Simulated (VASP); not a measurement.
# TaRu (P4mm) in VASP: a series of runs, part 3 of 3

VASP 6.6.1. Earlier steps stand in the parts before.

## (4) Single point, r2SCAN (all Ta atoms moved -0.250 Å, as atom 1 along Cartesian [0 0 1])

POSCAR

```
TaRu
1.0
    3.0530000000      0.0000000000      0.0000000000
    0.0000000000      3.0530000000      0.0000000000
    0.0000000000      0.0000000000      3.3890000000
Ta Ru
1 1
Direct
    0.5000000000      0.5000000000      0.4262319268
    0.0000000000      0.0000000000      0.0000000000
```

INCAR.step1

```
PREC = Accurate
ENCUT = 520
ISMEAR = 0
SIGMA = 0.15
LREAL = False
LASPH = True
NELM = 80
NBANDS = 20
GGA = PE
ALGO = Normal
EDIFF = 1E-4
LWAVE = True
LCHARG = False
```

INCAR.step2

```
PREC = Accurate
ENCUT = 520
EDIFF = 1E-6
ISMEAR = 0
SIGMA = 0.15
LREAL = False
LASPH = True
NELM = 80
ALGO = Normal
ISIF = 2
LWAVE = False
LCHARG = False
METAGGA = R2SCAN
LMIXTAU = True
NBANDS = 20
ISTART = 1
```

KPOINTS

```
Automatic mesh
0
Gamma
  16 16 14
```

Potentials or basis: VASP PAW PBE potentials, release 64 (Ta_pv, Ru_pv).

Started as:

```console
$ cat potpaw_PBE.64/Ta_pv/POTCAR potpaw_PBE.64/Ru_pv/POTCAR > POTCAR
$ cp INCAR.step1 INCAR
$ mpirun -np 1 vasp_std > vasp.out
$ cp INCAR.step2 INCAR
$ mpirun -np 1 vasp_std > vasp.out
```

OUTCAR:

```text
PREC = Accurate
   ENCUT = 520
   EDIFF = 1E-6
   ISMEAR = 0
   LREAL = False
   LASPH = True
   NELM = 80
   ISIF = 2
   METAGGA = R2SCAN
   ISTART = 1

 ion  position               nearest neighbor table
   1  0.500  0.500  0.426-   2 2.60   2 2.60   2 2.60   2 2.60   2 2.91   2 2.91   2 2.91   2 2.91

   2  0.000  0.000  0.000-   1 2.60   1 2.60   1 2.60   1 2.60   1 2.91   1 2.91   1 2.91   1 2.91

  LATTYP: Found a simple tetragonal cell.
 ALAT       =     3.0530000000
 C/A-ratio  =     1.1100556829

  Lattice vectors:

 A1 = (   3.0530000000,   0.0000000000,   0.0000000000)
 A2 = (   0.0000000000,   3.0530000000,   0.0000000000)
 A3 = (   0.0000000000,   0.0000000000,   3.3890000000)

Analysis of symmetry for initial positions (statically):
=====================================================================
 Subroutine PRICEL returns:
 Original cell was already a primitive cell.

 Routine SETGRP: Setting up the symmetry group for a
 simple tetragonal supercell.

 Subroutine GETGRP returns: Found  8 space group operations
 (whereof  8 operations were pure point group operations)
 out of a pool of 16 trial point group operations.

The static configuration has the point symmetry C_4v.

Analysis of symmetry for dynamics (positions and initial velocities):
=====================================================================
 Subroutine PRICEL returns:
 Original cell was already a primitive cell.

 Routine SETGRP: Setting up the symmetry group for a
 simple tetragonal supercell.

 Subroutine GETGRP returns: Found  8 space group operations
 (whereof  8 operations were pure point group operations)
 out of a pool of 16 trial point group operations.

The dynamic configuration has the point symmetry C_4v.

 Subroutine INISYM returns: Found  8 space group operations
 (whereof  8 operations are pure point group operations),
 and found     1 'primitive' translations

----------------------------------------------------------------------------------------

                                     Primitive cell

  volume of cell :      31.5882

  direct lattice vectors                    reciprocal lattice vectors
     3.053000000  0.000000000  0.000000000     0.327546675  0.000000000  0.000000000
     0.000000000  3.053000000  0.000000000     0.000000000  0.327546675  0.000000000
     0.000000000  0.000000000  3.389000000     0.000000000  0.000000000  0.295072293

  length of vectors
     3.053000000  3.053000000  3.389000000     0.327546675  0.327546675  0.295072293

  position of ions in fractional coordinates (direct lattice)
     0.500000000  0.500000000  0.426231927
     0.000000000  0.000000000  0.000000000

  ion indices of the primitive-cell ions
   primitive index   ion index
                 1           1
                 2           2

----------------------------------------------------------------------------------------

 KPOINTS: Automatic mesh

Automatic generation of k-mesh.
 Grid dimensions read from file:
 generate k-points for:   16   16   14

 Generating k-lattice:

  Cartesian coordinates                     Fractional coordinates (reciprocal lattice)
     0.020471667  0.000000000  0.000000000     0.062500000  0.000000000  0.000000000
     0.000000000  0.020471667  0.000000000     0.000000000  0.062500000  0.000000000
     0.000000000  0.000000000  0.021076592     0.000000000  0.000000000  0.071428571

  Length of vectors
     0.020471667  0.020471667  0.021076592

  Shift w.r.t. Gamma in fractional coordinates (k-lattice)
     0.000000000  0.000000000  0.000000000

 Subroutine IBZKPT returns following result:
 ===========================================

 Found    360 irreducible k-points:

 Following reciprocal coordinates:
            Coordinates               Weight
  0.000000  0.000000  0.000000      1.000000
  0.062500  0.000000  0.000000      4.000000
  0.125000  0.000000  0.000000      4.000000
  0.187500  0.000000  0.000000      4.000000
  0.250000  0.000000  0.000000      4.000000
  0.312500  0.000000  0.000000      4.000000
[... 16 lines left out ...]
  0.437500  0.125000  0.000000      8.000000
  0.500000  0.125000  0.000000      4.000000
 [... further k-points ...]
   k-points           NKPTS =    360   k-points in BZ     NKDIM =    360   number of bands    NBANDS=     20
   number of dos      NEDOS =    301   number of ions     NIONS =      2
   total plane-waves  NPLWV =  16128
   dimension x,y,z NGX =    24 NGY =   24 NGZ =   28
   dimension x,y,z NGXF=    48 NGYF=   48 NGZF=   56
   ions per type =               1   1
   NGX,Y,Z   is equivalent  to a cutoff of  13.07, 13.07, 13.74 a.u.
   NGXF,Y,Z  is equivalent  to a cutoff of  26.14, 26.14, 27.47 a.u.
 SYSTEM =  unknown system
   PREC   = accura    normal or accurate (medium, high low for compatibility)
   ISTART =      1    job   : 0-new  1-cont  2-samecut
   ICHARG =      0    charge: 1-file 2-atom 10-const
   ISPIN  =      1    spin polarized calculation?
   LNONCOLLINEAR =      F non collinear calculations
   LSORBIT =      F    spin-orbit coupling
   LASPH  =      T    aspherical Exc in radial PAW
   ENCUT  =  520.0 eV  38.22 Ry    6.18 a.u.   5.68  5.68  6.30*2*pi/ulx,y,z
   NELM   =     80;   NELMIN=  2; NELMDL=  0     # of ELM steps
   EDIFF  = 0.1E-05   stopping-criterion for ELM
   LREAL  =      F    real-space projection
   EDIFFG = 0.1E-04   stopping-criterion for IOM
   NSW    =      0    number of steps for IOM
   IBRION =     -1    ionic relax: 0-MD 1-quasi-New 2-CG
   NFREE  =      0    steps in history (QN), initial steepest desc. (CG)
   ISIF   =      2    stress and relaxation
   ISYM   =      2    0-nonsym 1-usesym 2-fastsym
   POTIM  = 0.5000    time-step for ionic-motion
   TEBEG  =    0.0;   TEEND  =   0.0 temperature during run
   PSTRESS=    0.0 pullay stress
   NELECT =      25.0000    total number of electrons
   NUPDOWN=      -1.0000    fix difference up-down
   EMIN   =  10.00;   EMAX   =-10.00  energy-range for DOS
   EFERMI =   0.00;   METHOD = LEGACY
   ISMEAR =     0;   SIGMA  =   0.15  broadening in eV -4-tet -1-fermi 0-gaus
   EFERMI_NEDOS =   21; number of points for ismear=-14 and -15
   IALGO  =     38    algorithm
   IMIX   =      4    mixing-type and parameters
     AMIX     =   0.40;   BMIX     =  1.00
     AMIX_MAG =   1.60;   BMIX_MAG =  1.00
  volume/ion in A,a.u.               =      15.79       106.58
  Fermi-wavevector in a.u.,A,eV,Ry     =   1.514304  2.861620 31.199751  2.293117
  Thomas-Fermi vector in A             =   2.623980
   LORBIT       =      0    0 simple, 1 ext, 2 COOP (PROOUT), +10 PAW based schemes
   METAGGA = R2SCAN    functional components
   LHFCALC =     F    Hartree Fock is set to
   AEXX    =    0.0000 exact exchange contribution
   IVDW    =     0    specifies the selected vdW correction
   LEPSILON=     F    determine dielectric tensor
   LRPA    =     F    only Hartree local field effects (RPA)
 non-spin polarized calculation
 Gauss-broadening in eV      SIGMA  =   0.15
  energy-cutoff  :      520.00
  volume of cell :       31.59
 maximum number of plane-waves:       870
 NGX is ok and might be reduce to    24
   NGX = 11   NGY = 11   NGZ = 13

 number of electron      25.0000007 magnetization

 Free energy of the ion-electron system (eV)
  ---------------------------------------------------
  ext. energy  EPLUGINS =         0.00000000
  ---------------------------------------------------
  free energy    TOTEN  =       -74.51723198 eV

  energy without entropy =      -74.49785048  energy(sigma->0) =      -74.50754123

 E-fermi :   9.3084     XC(G=0): -14.4545

 val. band max:        9.3059263366   @ k =   0.5000   0.4375   0.1429
 cond. band min:       9.3095551859   @ k =   0.4375   0.0625   0.5000
 fundamental gap:      0.0036288494
 Fermi energy:         9.3084026140

 k-point     1 :       0.0000    0.0000    0.0000
  band No.  band energies     occupation
      1     -35.1169      2.00000
      2     -35.1169      2.00000
      3     -35.0880      2.00000
      4     -26.7970      2.00000
      5     -26.6447      2.00000
      6     -26.6447      2.00000
[... 12 lines left out ...]
     19      18.0190      0.00000
     20      19.1413      0.00000

 k-point     2 :       0.0625    0.0000    0.0000
  band No.  band energies     occupation
      1     -35.1235      2.00000
      2     -35.1158      2.00000
      3     -35.0870      2.00000
      4     -26.7962      2.00000
      5     -26.6641      2.00000
      6     -26.6443      2.00000
[... 498 lines left out ...]
 k-point    24 :       0.5000    0.1250    0.0000
  band No.  band energies     occupation
      1     -35.2873      2.00000
      2     -35.1195      2.00000
      3     -35.0591      2.00000
      4     -27.1206      2.00000
      5     -26.7738      2.00000
      6     -26.6946      2.00000
[... 12 lines left out ...]
     19      18.0190      0.00000
     20      19.7915      0.00000

 [... further k-points ...]
[... 5 lines left out ...]
  --------------------------------------------------------------------------------------
  -------------------------------------------------------------------------------------
  Total        0.9517395      0.9517395      1.1636952      0.0000000      0.0000000      0.0000000
  in kB       48.2729140     48.2729140     59.0234576      0.0000000      0.0000000      0.0000000
  external PRESSURE =      51.8564285 kB  Pullay stress =       0.0000000 kB

 VOLUME and BASIS-vectors are now :
 -----------------------------------------------------------------------------
  energy-cutoff  :      520.00
  volume of cell :       31.59
      direct lattice vectors                 reciprocal lattice vectors
     3.053000000  0.000000000  0.000000000     0.327546675  0.000000000  0.000000000
     0.000000000  3.053000000  0.000000000     0.000000000  0.327546675  0.000000000
     0.000000000  0.000000000  3.389000000     0.000000000  0.000000000  0.295072293

 POSITION                                       TOTAL-FORCE (eV/Angst)
 -----------------------------------------------------------------------------------
      1.52650      1.52650      1.44450         0.000000     -0.000000      1.748788
      0.00000      0.00000      0.00000        -0.000000      0.000000     -1.748788
 -----------------------------------------------------------------------------------
    total drift:                                0.000000      0.000000      0.000184

  FREE ENERGIE OF THE ION-ELECTRON SYSTEM (eV)
  ---------------------------------------------------
  free  energy   TOTEN  =       -74.5172319831 eV

  energy  without entropy=      -74.4978504808  energy(sigma->0) =      -74.50754123
```

OUTCAR.step1:

```text
PREC = Accurate
   ENCUT = 520
   ISMEAR = 0
   LREAL = False
   LASPH = True
[... 776 lines left out ...]
      1.52650      1.52650      1.44450         0.000000      0.000000      1.750646
      0.00000      0.00000      0.00000         0.000000     -0.000000     -1.750646
 -----------------------------------------------------------------------------------
    total drift:                                0.000000      0.000000      0.005565

  FREE ENERGIE OF THE ION-ELECTRON SYSTEM (eV)
  ---------------------------------------------------
  free  energy   TOTEN  =       -21.4657450757 eV

  energy  without entropy=      -21.4451954806  energy(sigma->0) =      -21.45547028
```

It took 8.4 min on 1 thread of AMD EPYC 7R13 (Zen 3), shared host; peak memory 0.31 GiB.

Results:

```
Free energy            : -74.5172 eV
Pressure               : 5.2 GPa
Largest force          : 1.749 eV/Å
Band gap on the k mesh : zero (an odd number of electrons rules out a gap without spin polarisation)
```

Forces on the atoms (eV/Å):
```
Ta   0.000  0.000  1.749
Ru   0.000  0.000 -1.749
```

Levels at points of the mesh, in eV from the Fermi level:
```tsv
k point	band 8	band 9	band 10	band 11	band 12	band 13	band 14	band 15	band 16	band 17
(0.00, 0.00, 0.00)	-6.14	-6.03	-2.44	-2.44	-1.97	0.74	1.24	4.28	4.28	4.68
(0.50, 0.00, 0.00)	-4.66	-4.16	-3.75	-2.57	-1.93	-0.97	-0.04	1.22	1.71	2.98
(0.50, 0.50, 0.00)	-6.05	-4.63	-4.63	0.25	0.98	1.27	1.27	2.75	4.05	4.05
(0.00, 0.00, 0.50)	-5.14	-4.76	-2.04	-2.04	-1.89	-1.42	-0.34	0.88	0.88	3.56
(0.50, 0.00, 0.50)	-6.10	-3.86	-3.76	-0.76	-0.01	0.07	1.18	1.75	4.34	4.59
(0.50, 0.50, 0.50)	-3.70	-3.70	-3.33	-2.67	-2.67	-0.32	0.29	4.10	5.37	7.75
```

Caveat: the cell differs from its parent crystal (all Ta atoms moved -0.250 Å, as atom 1 along Cartesian [0 0 1]); the cell stands under pressure; the PAW data sets were made with another functional, which shifts forces and pressure a little; spin-orbit coupling is left out, which moves the levels of the heavy elements.

## (5) The runs side by side

```tsv
cell	gap on the mesh (eV)	pressure (GPa)	largest force (eV/Å)
as given, atomic positions A	none	22.1	3.58
as given, atomic positions B	none	12.2	2.92
as given, atomic positions C	none	5.2	1.75
```

Alike in all rows: task single point; level r2SCAN; potentials or basis VASP PAW PBE potentials, release 64 (Ta_pv, Ru_pv); no spin polarisation; k mesh 16 × 16 × 14; cutoff (eV) 520; smearing gaussian 0.15 eV.

Caveats: the PAW data sets were made with another functional, which shifts forces and pressure a little; spin-orbit coupling is left out, which moves the levels of the heavy elements; the cell stands under pressure (at least some runs); the stress differs along the axes, from 14 to 26 GPa (at least some runs).

Absolute energies hang on the potentials; compare differences alone.
